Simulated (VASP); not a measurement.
# SrZn2Ge2: cell size and functional, part 2 of 2

Aim: relax SrZn2Ge2 at several levels of theory and compare the cells. The starting structure is a cell with measured lattice constants from the literature and the atomic positions of a computed structure of the Materials Project. The first relaxation on each setting starts from this cell expanded by 3 % in volume.

VASP 6.6.1.

Results so far: PBEsol 19.82 Å³ an atom; LDA 19.08 Å³ an atom; PBE 20.99 Å³ an atom.

## 5. Relaxation with PBEsol + D3(BJ)

Level of this step: PBEsol with D3(BJ); plane waves and PAW (Sr_sv, Ge_d, Zn) (VASP).

D3 with Becke-Johnson damping keeps a finite attraction at short range. This run starts from the cell of an earlier relaxation, which isn't shown; the restart sets up the plane waves anew.

File INCAR:

```
SYSTEM = SrZn2Ge2
PREC = Accurate
ENCUT = 450
EDIFF = 1E-06
NELM = 100
ISMEAR = 1
SIGMA = 0.15
LREAL = .FALSE.
ALGO = Normal
GGA = PS
IVDW = 12
NBANDS = 38
LORBIT = 11
LWAVE = .FALSE.
LCHARG = .FALSE.
KPAR = 8
IBRION = 2
NSW = 50
ISIF = 3
EDIFFG = -0.006
```

File POSCAR:

```
SrZn2Ge2
1.0
   -2.1444285607      2.1444285607      5.1554311603
    2.1444285607     -2.1444285607      5.1554311603
    2.1444285607      2.1444285607     -5.1554311603
Sr Ge Zn
1 2 2
Direct
    0.0000000000      0.0000000000      0.0000000000
    0.3798595395      0.3798595395      0.0000000000
    0.6201404605      0.6201404605      0.0000000000
    0.7500000000      0.2500000000      0.5000000000
    0.2500000000      0.7500000000      0.5000000000
```

File KPOINTS:

```
Automatic mesh
0
Gamma
10 10 10
0 0 0
```

Potentials, in the order of the species: Sr_sv, Ge_d and Zn (PBE family, release 64).

The run is started by

```bash
mpirun -np 8 vasp_std
```

What it wrote:

```text
[banner, memory and clock lines left out]
running    8 mpi-ranks, on    1 nodes
[...]
[... a notice as in an earlier step ...]

 [... a notice as in an earlier step ...]

 LDA part: xc-table for (Slater+PW92), standard interpolation
 POSCAR, INCAR and KPOINTS ok, starting setup
[...]
entering main loop
       N       E                     dE             d eps       ncg     rms          rms(c)
DAV:   1     0.557324227750E+03    0.55732E+03   -0.27538E+04  8908   0.336E+03
DAV:   2     0.734498927437E+02   -0.48387E+03   -0.46691E+03  7752   0.784E+02
DAV:   3    -0.130097696066E+02   -0.86460E+02   -0.85249E+02  8316   0.206E+02
DAV:   4    -0.176133649214E+02   -0.46036E+01   -0.45702E+01 10054   0.516E+01
[...]
DAV:  11    -0.167946676185E+02   -0.70006E-05   -0.23924E-04  9720   0.130E-01    0.204E-02
DAV:  12    -0.167946706727E+02   -0.30543E-05   -0.24881E-05  9352   0.457E-02    0.879E-03
DAV:  13    -0.167946711179E+02   -0.44517E-06   -0.41737E-06  8772   0.203E-02
   1 F= -.18638858E+02 E0= -.18638565E+02  d E =-.186389E+02
[...]
N       E                     dE             d eps       ncg     rms          rms(c)
DAV:   1    -0.167939167368E+02    0.75394E-03   -0.42995E-02  8952   0.275E+00    0.384E-01
DAV:   2    -0.167914613190E+02    0.24554E-02   -0.85892E-03  9160   0.141E+00    0.153E-01
DAV:   3    -0.167910112162E+02    0.45010E-03   -0.53904E-04 11746   0.283E-01    0.728E-02
DAV:   4    -0.167908883253E+02    0.12289E-03   -0.19345E-04 12226   0.955E-02    0.437E-02
DAV:   5    -0.167908877258E+02    0.59951E-06   -0.18282E-05 10024   0.313E-02    0.350E-02
DAV:   6    -0.167908865648E+02    0.11610E-05   -0.56874E-06  9782   0.245E-02    0.491E-03
DAV:   7    -0.167908870467E+02   -0.48187E-06   -0.13444E-06  5478   0.117E-02
   2 F= -.18638945E+02 E0= -.18638646E+02  d E =-.867517E-04
 trial-energy change:   -0.000087  1 .order   -0.000089   -0.000146   -0.000031
 step:   1.2728(harm=  1.2728)  dis= 0.00010  next Energy=   -18.638951 (dE=-0.931E-04)
 reached required accuracy - stopping structural energy minimisation
```

Wall time 71 s (8 MPI ranks of Intel Xeon 6975P-C (Granite Rapids), shared host); peak memory 4.2 GiB.

OUTCAR, selected parts (step 5):

```text
 Edisp (eV)   -1.84419

 Edisp (eV)   -1.84806

  Total      -0.01075    -0.01075    -0.02218     0.00000     0.00000     0.00000
  in kB      -0.18201    -0.18201    -0.37545     0.00000     0.00000     0.00000
  external pressure =       -0.25 kB  Pullay stress =        0.00 kB

 POSITION                                       TOTAL-FORCE (eV/Angst)
 -----------------------------------------------------------------------------------
      0.00000      0.00000      0.00000        -0.000000     -0.000000      0.000000
      0.00000      0.00000      3.91365        -0.000000     -0.000000      0.002307
      2.14309      2.14309      1.23770         0.000000      0.000000     -0.002307
     -0.00000      2.14309      2.57567        -0.000000     -0.000000      0.000000
      2.14309     -0.00000      2.57567        -0.000000     -0.000000     -0.000000
 -----------------------------------------------------------------------------------
    total drift:                               -0.000000     -0.000000      0.000000

  FREE ENERGIE OF THE ION-ELECTRON SYSTEM (eV)
  ---------------------------------------------------
  free  energy   TOTEN  =       -18.6389446913 eV

  energy  without entropy=      -18.6380496935  energy(sigma->0) =      -18.63864636

[... 2 parts as in an earlier step ...]

[... 2 further parts left out ...]
[key lines of the parts left out:]
E-fermi :   5.1148
```

With PBEsol + D3(BJ) the relaxed cell holds 18.927 Å³ an atom, -7.67 % against the measured cell, with a = 4.286 Å and c = 10.303 Å. That is -4.48 % from PBEsol.

## 6. Relaxation with r2SCAN

r2SCAN adds the kinetic-energy density, costs more than a GGA and is run with LASPH. This run starts from the cell of an earlier relaxation, which isn't shown; the restart sets up the plane waves anew.

Edit INCAR of step 5 so:

```diff
@@ -9,4 +9,4 @@
 ALGO = Normal
-GGA = PS
-IVDW = 12
+METAGGA = R2SCAN
+LASPH = .TRUE.
 NBANDS = 38
```

File POSCAR:

```
SrZn2Ge2
1.0
   -2.1921545397      2.1921545397      5.2693136391
    2.1921545397     -2.1921545397      5.2693136391
    2.1921545397      2.1921545397     -5.2693136391
Sr Ge Zn
1 2 2
Direct
    0.0000000000      0.0000000000      0.0000000000
    0.3796962573      0.3796962573      0.0000000000
    0.6203037427      0.6203037427      0.0000000000
    0.7500000000      0.2500000000      0.5000000000
    0.2500000000      0.7500000000      0.5000000000
```

KPOINTS is that of step 5.

The run is started by

```bash
mpirun -np 8 vasp_std
```

What it wrote:

```text
[banner, memory and clock lines left out]
running    8 mpi-ranks, on    1 nodes
[...]
[... a notice as in an earlier step ...]

 [... a notice as in an earlier step ...]

 LDA part: xc-table for (None), standard interpolation
 POSCAR, INCAR and KPOINTS ok, starting setup
[...]
entering main loop
       N       E                     dE             d eps       ncg     rms          rms(c)
DAV:   1     0.508851878975E+03    0.50885E+03   -0.28498E+04  8994   0.340E+03
DAV:   2     0.199119752012E+02   -0.48894E+03   -0.47259E+03  7752   0.789E+02
DAV:   3    -0.671204416158E+02   -0.87032E+02   -0.85854E+02  8268   0.208E+02
DAV:   4    -0.719263251296E+02   -0.48059E+01   -0.47619E+01 10580   0.522E+01
[...]
DAV:  11    -0.627422832309E+02    0.12098E-03   -0.41407E-04 10222   0.185E-01    0.363E-02
DAV:  12    -0.627423110905E+02   -0.27860E-04   -0.47425E-05  9370   0.497E-02    0.162E-02
DAV:  13    -0.627423119399E+02   -0.84946E-06   -0.49612E-06  7930   0.157E-02
   1 F= -.62742312E+02 E0= -.62741957E+02  d E =-.627423E+02
[...]
reached required accuracy - stopping structural energy minimisation
```

The job ended after 2.5 min (8 MPI ranks; peak memory 4.1 GiB; 16 min of CPU time).

Parts of OUTCAR (step 6):

```text
  Total       -0.0097560     -0.0097560     -0.0107010      0.0000000     -0.0000000      0.0000000
  in kB       -0.1543215     -0.1543215     -0.1692699      0.0000000     -0.0000000      0.0000000
  external PRESSURE =      -0.1593043 kB  Pullay stress =       0.0000000 kB

 POSITION                                       TOTAL-FORCE (eV/Angst)
 -----------------------------------------------------------------------------------
      0.00000      0.00000      0.00000        -0.000000      0.000000     -0.000000
      0.00000      0.00000      4.00148         0.000000     -0.000000     -0.000534
      0.00000      0.00000      6.53715         0.000000     -0.000000      0.000534
      0.00000      2.19215      2.63466        -0.000000      0.000000     -0.000000
      2.19215      0.00000      2.63466        -0.000000      0.000000     -0.000000
 -----------------------------------------------------------------------------------
    total drift:                               -0.000000     -0.000000      0.000000

  FREE ENERGIE OF THE ION-ELECTRON SYSTEM (eV)
  ---------------------------------------------------
  free  energy   TOTEN  =       -62.7423119399 eV

  energy  without entropy=      -62.7412480942  energy(sigma->0) =      -62.74195732

[... 2 parts as in an earlier step ...]

[... 2 further parts left out ...]
[key lines of the parts left out:]
E-fermi :   4.7142
```

With r2SCAN the relaxed cell holds 20.258 Å³ an atom, -1.18 % against the measured cell, with a = 4.384 Å and c = 10.539 Å. That is +2.23 % from PBEsol.

## 7. Relaxation with r2SCAN + rVV10

rVV10 adds a nonlocal correlation energy for dispersion. This run starts from the cell of an earlier relaxation, which isn't shown and was stopped at its time limit.

Edit INCAR of step 6 so:

```diff
@@ -10,2 +10,6 @@
 METAGGA = R2SCAN
+LUSE_VDW = .TRUE.
+IVDW_NL = 2
+BPARAM = 11.95
+CPARAM = 0.0093
 LASPH = .TRUE.
```

File POSCAR:

```
SrZn2Ge2
1.0
   -2.1790274947      2.1790274947      5.2629721928
    2.1790274947     -2.1790274947      5.2629721928
    2.1790274947      2.1790274947     -5.2629721928
Sr Ge Zn
1 2 2
Direct
    0.0000000000      0.0000000000      0.0000000000
    0.3795331748      0.3795331748      0.0000000000
    0.6204668252      0.6204668252      0.0000000000
    0.7500000000      0.2500000000      0.5000000000
    0.2500000000      0.7500000000      0.5000000000
```

KPOINTS is that of step 6.

The run is started by

```bash
mpirun -np 8 vasp_std
```

What it wrote:

```text
[banner, memory and clock lines left out]
running    8 mpi-ranks, on    1 nodes
[...]
[... a notice as in an earlier step ...]

|                                                                             |
|               ----> ADVICE to this user running VASP <----                  |
|                                                                             |
|     You have switched on vdW-DFT.                                           |
|     This routine was written and supplied by Jiri Klimes. We recommend      |
|     that you carefully read and cite the following publications:            |
|       J. Klimes, D.R. Bowler, A. Michelides                                 |
|          J. Phys.: Cond Matt. 22 022201 (2010)                              |
|       J. Klimes, D.R. Bowler, A. Michelides                                 |
|          Phys. Rev. B. 83, 195131 (2011)                                    |
|     and references therein.                                                 |
[...]
Total rVV10 correction in eV:      1.6996320    63.9978346
Total rVV10 correction in eV:      1.6996320    63.9978346
Total rVV10 correction in eV:      1.6996320    63.9978346
Total rVV10 correction in eV:      1.6996361    63.9978346
Total rVV10 correction in eV:      1.6996361    63.9978346
Total rVV10 correction in eV:      1.6996361    63.9978346
Total rVV10 correction in eV:      1.6996361    63.9978346
Total rVV10 correction in eV:      1.6996361    63.9978346
Total rVV10 correction in eV:      1.6996361    63.9978346
Total rVV10 correction in eV:      1.6996361    63.9978346
Total rVV10 correction in eV:      1.6996361    63.9978346
   1 F= -.61036443E+02 E0= -.61036121E+02  d E =-.610364E+02
[... from here on, the cycles between the ionic steps are left out ...]
   2 F= -.61036997E+02 E0= -.61036643E+02  d E =-.553239E-03
   3 F= -.61037023E+02 E0= -.61036663E+02  d E =-.579899E-03
   4 F= -.61037035E+02 E0= -.61036662E+02  d E =-.115190E-04
   5 F= -.61037033E+02 E0= -.61036660E+02  d E =-.101081E-04
   6 F= -.61037055E+02 E0= -.61036673E+02  d E =-.211077E-04
 trial-energy change:   -0.000021  1 .order   -0.000013   -0.000021   -0.000005
 step:   1.1284(harm=  1.4008)  dis= 0.00059  next Energy=   -61.037055 (dE=-0.213E-04)
 reached required accuracy - stopping structural energy minimisation
```

Elapsed: 17 min, on 8 MPI ranks; peak memory 6.1 GiB; 1.7 h of CPU time.

OUTCAR, selected parts (step 7):

```text
  Total        0.0009295      0.0009295     -0.0027945      0.0000000      0.0000000      0.0000000
  in kB        0.0149273      0.0149273     -0.0448770      0.0000000      0.0000000      0.0000000
  external PRESSURE =      -0.0050075 kB  Pullay stress =       0.0000000 kB

 POSITION                                       TOTAL-FORCE (eV/Angst)
 -----------------------------------------------------------------------------------
      0.00000      0.00000      0.00000        -0.000000     -0.000000      0.000000
      0.00000      0.00000      3.98421         0.000000     -0.000000     -0.003769
      2.18074      2.18074      1.26056        -0.000000      0.000000      0.003769
      0.00000      2.18074      2.62239         0.000000     -0.000000      0.000000
      2.18074      0.00000      2.62239        -0.000000     -0.000000      0.000000
 -----------------------------------------------------------------------------------
    total drift:                                0.000000     -0.000000      0.000000

  FREE ENERGIE OF THE ION-ELECTRON SYSTEM (eV)
  ---------------------------------------------------
  free  energy   TOTEN  =       -61.0370545604 eV

  energy  without entropy=      -61.0359099596  energy(sigma->0) =      -61.03667303

[... 2 parts as in an earlier step ...]

[... 2 further parts left out ...]
[key lines of the parts left out:]
E-fermi :   4.8149
```

With r2SCAN + rVV10 the relaxed cell holds 19.954 Å³ an atom, -2.66 % against the measured cell, with a = 4.361 Å and c = 10.490 Å. That is +0.70 % from PBEsol.

## 8. The runs compared

| level | volume (Å³/atom) | against the measured cell (%) | a (Å) | c (Å) | pressure left (GPa) | core minutes |
| --- | --- | --- | --- | --- | --- | --- |
| PBEsol | 19.815 | -3.34 | 4.3542 | 10.4518 | -0.02 | 63.1 |
| LDA | 19.081 | -6.92 | 4.3033 | 10.3038 | 0.02 | 59.5 |
| PBE | 20.991 | 2.4 | 4.4362 | 10.6662 | -0.02 | 41.5 |
| PBEsol + D3(BJ) | 18.927 | -7.67 | 4.2862 | 10.3027 | -0.02 | 53.7 |
| r2SCAN | 20.258 | -1.18 | 4.3843 | 10.5386 | -0.02 | 162.0 |
| r2SCAN + rVV10 | 19.954 | -2.66 | 4.3615 | 10.4896 | 0.0 | 347.0 |

Core minutes are wall time times ranks, summed over the relaxations behind a row (those for a bulk modulus apart), on shared hosts.

## 9. What came out

```json
{"volume, PBEsol": "19.82 Å³/atom", "volume, LDA": "19.08 Å³/atom", "volume, PBE": "20.99 Å³/atom", "volume, PBEsol + D3(BJ)": "18.93 Å³/atom", "volume, r2SCAN": "20.26 Å³/atom", "volume, r2SCAN + rVV10": "19.95 Å³/atom"}
```

What this shows: Across 6 levels the volume of SrZn2Ge2 spans 10.9 %, from 18.93 Å³ an atom (PBEsol + D3(BJ)) to 20.99 Å³ (PBE). Against the measured volume of the starting structure, r2SCAN comes nearest (-1.2 %) and PBEsol + D3(BJ) lies farthest (-7.7 %). The measured cell holds zero-point expansion and, unless it was taken cold, thermal expansion, which the runs lack, so small differences decide nothing. Adding D3(BJ) to PBEsol changes the volume by -4.5 %. Adding rVV10 to r2SCAN changes the volume by -1.5 %. LASPH is on in some of these runs and off in others, which adds a little to the differences. All runs keep the symmetry of the start, so they can't find a distortion of lower symmetry. Further runs on this material are not shown.

[Lines on the potential files, build, host, timing and source positions are cut from VASP's logs without a mark.]

[Logs are printed without paths, hosts, clocks, repeated set-up lines and the standing remarks that a program may print on its own settings, such as how far it seeks lower states.]

[Hosts, paths, dates, database ids (printed as entryN), source tags and the programs' standing remarks are cut or masked in the printed files.]
